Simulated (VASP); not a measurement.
# ScIn3 (Pm-3m) in VASP: single point with r2SCAN

Aim: the single point of ScIn3 with r2SCAN.

Everything below comes from runs of VASP 6.6.1. Logs are shortened: lines on timing, memory, paths and dates and some standing lists are left out, and cuts for length are marked.

## (1) The cell of the first run

The structure is cubic, space group Pm-3m (No. 221). Conventional cell: a = 4.460 Å, b = 4.460 Å, c = 4.460 Å, α = 90.00°, β = 90.00°, γ = 90.00°. Sc (site symmetry m-3m) has 12 In at 3.15 Å within 4.1 Å. Within 4.1 Å of In (site symmetry 4/mmm) lie 4 Sc at 3.15 Å and 8 In at 3.15 Å.

## (2) Single point, r2SCAN

Input file POSCAR:

```
ScIn3
1.0
    4.4600000000      0.0000000000      0.0000000000
    0.0000000000      4.4600000000      0.0000000000
    0.0000000000      0.0000000000      4.4600000000
Sc In
1 3
Direct
    0.0000000000      0.0000000000      0.0000000000
    0.0000000000      0.5000000000      0.5000000000
    0.5000000000      0.0000000000      0.5000000000
    0.5000000000      0.5000000000      0.0000000000
```

Input file INCAR.step1:

```
SYSTEM = ScIn3
  PREC = Accurate
  ENCUT = 520
  ISMEAR = 1
  SIGMA = 0.1
  LREAL = .FALSE.
  LASPH = .TRUE.
  NELM = 80
  NBANDS = 33
  GGA = PE
  ALGO = Normal
  EDIFF = 1E-4
  LWAVE = .TRUE.
  LCHARG = .FALSE.
```

Input file INCAR.step2:

```
SYSTEM = ScIn3
  PREC = Accurate
  ENCUT = 520
  EDIFF = 1E-6
  ISMEAR = 1
  SIGMA = 0.1
  LREAL = .FALSE.
  LASPH = .TRUE.
  NELM = 80
  ALGO = Normal
  ISIF = 2
  LWAVE = .FALSE.
  LCHARG = .FALSE.
  METAGGA = R2SCAN
  LMIXTAU = .TRUE.
  NBANDS = 33
  ISTART = 1
```

Input file KPOINTS:

```
Automatic mesh
0
G
  5 5 5
  0 0 0
```

Potentials or basis: VASP PAW PBE potentials, release 64 (Sc_sv, In_d).

Command:

```console
$ cat potpaw_PBE.64/Sc_sv/POTCAR potpaw_PBE.64/In_d/POTCAR > POTCAR
$ cp INCAR.step1 INCAR
$ mpirun -np 1 vasp_std > vasp.out
$ cp INCAR.step2 INCAR
$ mpirun -np 1 vasp_std > vasp.out
```

OUTCAR:

```text
SYSTEM = ScIn3
   PREC = Accurate
   ENCUT = 520
   EDIFF = 1E-6
   ISMEAR = 1
   LREAL = .FALSE.
   LASPH = .TRUE.
   NELM = 80
   ISIF = 2
   METAGGA = R2SCAN
   ISTART = 1

 ion  position               nearest neighbor table
   1  0.000  0.000  0.000-   2 3.15   3 3.15   4 3.15   2 3.15   3 3.15   2 3.15   4 3.15   2 3.15
                             3 3.15   4 3.15   3 3.15   4 3.15
   2  0.000  0.500  0.500-   1 3.15   3 3.15   4 3.15   1 3.15   4 3.15   1 3.15   3 3.15   1 3.15
                             3 3.15   4 3.15   4 3.15   3 3.15
   3  0.500  0.000  0.500-   1 3.15   2 3.15   4 3.15   1 3.15   4 3.15   2 3.15   4 3.15   4 3.15
                             1 3.15   2 3.15   1 3.15   2 3.15
   4  0.500  0.500  0.000-   1 3.15   2 3.15   3 3.15   2 3.15   3 3.15   1 3.15   3 3.15   3 3.15
                             1 3.15   2 3.15   2 3.15   1 3.15

  LATTYP: Found a simple cubic cell.
 ALAT       =     4.4600000000

  Lattice vectors:

 A1 = (   4.4600000000,   0.0000000000,   0.0000000000)
 A2 = (   0.0000000000,   4.4600000000,   0.0000000000)
 A3 = (   0.0000000000,   0.0000000000,   4.4600000000)

Analysis of symmetry for initial positions (statically):
=====================================================================
 Subroutine PRICEL returns:
 Original cell was already a primitive cell.

 Routine SETGRP: Setting up the symmetry group for a
 simple cubic supercell.

 Subroutine GETGRP returns: Found 48 space group operations
 (whereof 48 operations were pure point group operations)
 out of a pool of 48 trial point group operations.

The static configuration has the point symmetry O_h .

Analysis of symmetry for dynamics (positions and initial velocities):
=====================================================================
 Subroutine PRICEL returns:
 Original cell was already a primitive cell.

 Routine SETGRP: Setting up the symmetry group for a
 simple cubic supercell.

 Subroutine GETGRP returns: Found 48 space group operations
 (whereof 48 operations were pure point group operations)
 out of a pool of 48 trial point group operations.

The dynamic configuration has the point symmetry O_h .

 Subroutine INISYM returns: Found 48 space group operations
 (whereof 48 operations are pure point group operations),
 and found     1 'primitive' translations

----------------------------------------------------------------------------------------

                                     Primitive cell

  volume of cell :      88.7165

  direct lattice vectors                    reciprocal lattice vectors
     4.460000000  0.000000000  0.000000000     0.224215247  0.000000000  0.000000000
     0.000000000  4.460000000  0.000000000     0.000000000  0.224215247  0.000000000
     0.000000000  0.000000000  4.460000000     0.000000000  0.000000000  0.224215247

  length of vectors
     4.460000000  4.460000000  4.460000000     0.224215247  0.224215247  0.224215247

  position of ions in fractional coordinates (direct lattice)
     0.000000000  0.000000000  0.000000000
     0.000000000  0.500000000  0.500000000
     0.500000000  0.000000000  0.500000000
     0.500000000  0.500000000  0.000000000

  ion indices of the primitive-cell ions
   primitive index   ion index
                 1           1
                 2           2
                 3           3
                 4           4

----------------------------------------------------------------------------------------

 KPOINTS: Automatic mesh

Automatic generation of k-mesh.
 Grid dimensions read from file:
 generate k-points for:    5    5    5

 Generating k-lattice:

  Cartesian coordinates                     Fractional coordinates (reciprocal lattice)
     0.044843049  0.000000000  0.000000000     0.200000000  0.000000000  0.000000000
     0.000000000  0.044843049  0.000000000     0.000000000  0.200000000  0.000000000
     0.000000000  0.000000000  0.044843049     0.000000000  0.000000000  0.200000000

  Length of vectors
     0.044843049  0.044843049  0.044843049

  Shift w.r.t. Gamma in fractional coordinates (k-lattice)
     0.000000000  0.000000000  0.000000000

 Subroutine IBZKPT returns following result:
 ===========================================

 Found     10 irreducible k-points:

 Following reciprocal coordinates:
            Coordinates               Weight
  0.000000  0.000000  0.000000      1.000000
  0.200000  0.000000  0.000000      6.000000
  0.400000  0.000000  0.000000      6.000000
  0.200000  0.200000  0.000000     12.000000
  0.400000  0.200000  0.000000     24.000000
  0.400000  0.400000  0.000000     12.000000
  0.200000  0.200000  0.200000      8.000000
  0.400000  0.200000  0.200000     24.000000
  0.400000  0.400000  0.200000     24.000000
  0.400000  0.400000  0.400000      8.000000
   k-points           NKPTS =     10   k-points in BZ     NKDIM =     10   number of bands    NBANDS=     33
   number of dos      NEDOS =    301   number of ions     NIONS =      4
   total plane-waves  NPLWV =  46656
   dimension x,y,z NGX =    36 NGY =   36 NGZ =   36
   dimension x,y,z NGXF=    72 NGYF=   72 NGZF=   72
   ions per type =               1   3
   NGX,Y,Z   is equivalent  to a cutoff of  13.42, 13.42, 13.42 a.u.
   NGXF,Y,Z  is equivalent  to a cutoff of  26.84, 26.84, 26.84 a.u.
 SYSTEM =  ScIn3
   PREC   = accura    normal or accurate (medium, high low for compatibility)
   ISTART =      1    job   : 0-new  1-cont  2-samecut
   ICHARG =      0    charge: 1-file 2-atom 10-const
   ISPIN  =      1    spin polarized calculation?
   LNONCOLLINEAR =      F non collinear calculations
   LSORBIT =      F    spin-orbit coupling
   LASPH  =      T    aspherical Exc in radial PAW
   ENCUT  =  520.0 eV  38.22 Ry    6.18 a.u.   8.29  8.29  8.29*2*pi/ulx,y,z
   NELM   =     80;   NELMIN=  2; NELMDL=  0     # of ELM steps
   EDIFF  = 0.1E-05   stopping-criterion for ELM
   LREAL  =      F    real-space projection
   EDIFFG = 0.1E-04   stopping-criterion for IOM
   NSW    =      0    number of steps for IOM
   IBRION =     -1    ionic relax: 0-MD 1-quasi-New 2-CG
   NFREE  =      0    steps in history (QN), initial steepest desc. (CG)
   ISIF   =      2    stress and relaxation
   ISYM   =      2    0-nonsym 1-usesym 2-fastsym
   POTIM  = 0.5000    time-step for ionic-motion
   TEBEG  =    0.0;   TEEND  =   0.0 temperature during run
   PSTRESS=    0.0 pullay stress
   NELECT =      50.0000    total number of electrons
   NUPDOWN=      -1.0000    fix difference up-down
   EMIN   =  10.00;   EMAX   =-10.00  energy-range for DOS
   EFERMI =   0.00;   METHOD = LEGACY
   ISMEAR =     1;   SIGMA  =   0.10  broadening in eV -4-tet -1-fermi 0-gaus
   EFERMI_NEDOS =   21; number of points for ismear=-14 and -15
   IALGO  =     38    algorithm
   IMIX   =      4    mixing-type and parameters
     AMIX     =   0.40;   BMIX     =  1.00
     AMIX_MAG =   1.60;   BMIX_MAG =  1.00
  volume/ion in A,a.u.               =      22.18       149.67
  Fermi-wavevector in a.u.,A,eV,Ry     =   1.352270  2.555419 24.880066  1.828633
  Thomas-Fermi vector in A             =   2.479622
   LORBIT       =      0    0 simple, 1 ext, 2 COOP (PROOUT), +10 PAW based schemes
   METAGGA = R2SCAN    functional components
   LHFCALC =     F    Hartree Fock is set to
   AEXX    =    0.0000 exact exchange contribution
   IVDW    =     0    specifies the selected vdW correction
   LEPSILON=     F    determine dielectric tensor
   LRPA    =     F    only Hartree local field effects (RPA)
 non-spin polarized calculation
 Methfessel and Paxton  Order N= 1 SIGMA  =   0.10
  energy-cutoff  :      520.00
  volume of cell :       88.72
 maximum number of plane-waves:      2408
 NGX is ok and might be reduce to    36
   NGX = 17   NGY = 17   NGZ = 17

 number of electron      50.0000012 magnetization

 Free energy of the ion-electron system (eV)
  ---------------------------------------------------
  ext. energy  EPLUGINS =         0.00000000
  ---------------------------------------------------
  free energy    TOTEN  =       -80.68861925 eV

  energy without entropy =      -80.68875551  energy(sigma->0) =      -80.68866467

 E-fermi :   8.4477     XC(G=0): -11.7826

 val. band max:        8.2256052377   @ k =   0.4000   0.0000   0.0000
 cond. band min:       8.4611902773   @ k =   0.2000   0.2000   0.0000
 fundamental gap:      0.2355850396
 Fermi energy:         8.4477363363

 k-point     1 :       0.0000    0.0000    0.0000
  band No.  band energies     occupation
      1     -43.7185      2.00000
      2     -21.4052      2.00000
      3     -21.4052      2.00000
      4     -21.4052      2.00000
      5      -7.2953      2.00000
      6      -7.2880      2.00000
[... 25 lines left out ...]
     32      13.0589      0.00000
     33      13.0589      0.00000

 k-point     2 :       0.2000    0.0000    0.0000
  band No.  band energies     occupation
      1     -43.7184      2.00000
      2     -21.4094      2.00000
      3     -21.4054      2.00000
      4     -21.4054      2.00000
      5      -7.2729      2.00000
      6      -7.2421      2.00000
[... 25 lines left out ...]
     32      12.9977      0.00000
     33      12.9977      0.00000

 k-point     3 :       0.4000    0.0000    0.0000
  band No.  band energies     occupation
      1     -43.7182      2.00000
      2     -21.4160      2.00000
      3     -21.4056      2.00000
      4     -21.4056      2.00000
      5      -7.2459      2.00000
      6      -7.1302      2.00000
[... 25 lines left out ...]
     32      11.8844      0.00000
     33      12.2386      0.00000

 k-point     4 :       0.2000    0.2000    0.0000
  band No.  band energies     occupation
      1     -43.7183      2.00000
      2     -21.4097      2.00000
      3     -21.4087      2.00000
      4     -21.4055      2.00000
      5      -7.2294      2.00000
      6      -7.2162      2.00000
[... 25 lines left out ...]
     32      13.3893      0.00000
     33      13.4755      0.00000

 k-point     5 :       0.4000    0.2000    0.0000
  band No.  band energies     occupation
      1     -43.7181      2.00000
      2     -21.4154      2.00000
      3     -21.4089      2.00000
      4     -21.4057      2.00000
      5      -7.1912      2.00000
      6      -7.1188      2.00000
[... 25 lines left out ...]
     32      12.5399      0.00000
     33      13.5885      0.00000

 k-point     6 :       0.4000    0.4000    0.0000
  band No.  band energies     occupation
      1     -43.7179      2.00000
      2     -21.4146      2.00000
      3     -21.4142      2.00000
      4     -21.4058      2.00000
      5      -7.0969      2.00000
      6      -7.0761      2.00000
[... 25 lines left out ...]
     32      12.8086      0.00000
     33      13.1320      0.00000

 k-point     7 :       0.2000    0.2000    0.2000
  band No.  band energies     occupation
      1     -43.7182      2.00000
      2     -21.4101      2.00000
      3     -21.4085      2.00000
      4     -21.4085      2.00000
      5      -7.2311      2.00000
      6      -7.1570      2.00000
[... 25 lines left out ...]
     32      13.2016      0.00000
     33      13.2016      0.00000

 k-point     8 :       0.4000    0.2000    0.2000
  band No.  band energies     occupation
      1     -43.7180      2.00000
      2     -21.4148      2.00000
      3     -21.4092      2.00000
      4     -21.4082      2.00000
      5      -7.1813      2.00000
      6      -7.0950      2.00000
[... 25 lines left out ...]
     32      12.8183      0.00000
     33      13.6119      0.00000

 k-point     9 :       0.4000    0.4000    0.2000
  band No.  band energies     occupation
      1     -43.7178      2.00000
      2     -21.4140      2.00000
      3     -21.4136      2.00000
      4     -21.4084      2.00000
      5      -7.1337      2.00000
      6      -7.0709      2.00000
[... 25 lines left out ...]
     32      12.7356      0.00000
     33      13.9122      0.00000

 k-point    10 :       0.4000    0.4000    0.4000
  band No.  band energies     occupation
      1     -43.7177      2.00000
      2     -21.4131      2.00000
      3     -21.4125      2.00000
      4     -21.4125      2.00000
      5      -7.1499      2.00000
      6      -7.1028      2.00000
[... 25 lines left out ...]
     32      11.6656      0.00000
     33      16.9631      0.00000

------------------------ aborting loop because EDIFF is reached ----------------------------------------

  FORCE on cell =-STRESS in cart. coord.  units (eV):
  Direction    XX          YY          ZZ          XY          YZ          ZX
  --------------------------------------------------------------------------------------
  -------------------------------------------------------------------------------------
  Total        0.7946895      0.7946895      0.7946895     -0.0000000     -0.0000000      0.0000000
  in kB       14.3517041     14.3517041     14.3517041     -0.0000000     -0.0000000      0.0000000
  external PRESSURE =      14.3517041 kB  Pullay stress =       0.0000000 kB

 VOLUME and BASIS-vectors are now :
 -----------------------------------------------------------------------------
  energy-cutoff  :      520.00
  volume of cell :       88.72
      direct lattice vectors                 reciprocal lattice vectors
     4.460000000  0.000000000  0.000000000     0.224215247  0.000000000  0.000000000
     0.000000000  4.460000000  0.000000000     0.000000000  0.224215247  0.000000000
     0.000000000  0.000000000  4.460000000     0.000000000  0.000000000  0.224215247

 POSITION                                       TOTAL-FORCE (eV/Angst)
 -----------------------------------------------------------------------------------
      0.00000      0.00000      0.00000         0.000000      0.000000      0.000000
      0.00000      2.23000      2.23000         0.000000      0.000000      0.000000
      2.23000      0.00000      2.23000         0.000000      0.000000      0.000000
      2.23000      2.23000      0.00000         0.000000      0.000000      0.000000
 -----------------------------------------------------------------------------------
    total drift:                                0.000000      0.000000      0.000000

  FREE ENERGIE OF THE ION-ELECTRON SYSTEM (eV)
  ---------------------------------------------------
  free  energy   TOTEN  =       -80.6886192529 eV

  energy  without entropy=      -80.6887555113  energy(sigma->0) =      -80.68866467
```

It took 2.7 min on 1 thread of Intel Xeon 8259CL, shared host; peak memory 0.22 GiB.

Results:

- Free energy: -80.6886 eV
- Pressure: 1.4 GPa
- Band gap on the k mesh: zero (bands 25 and 26 overlap by 2.40 eV)

Caveat: the PAW data sets were made with another functional, which shifts forces and pressure a little; spin-orbit coupling is left out, which moves the levels of the heavy elements.

The gap in the log of VASP goes by the Fermi energy; the results here count the filled bands.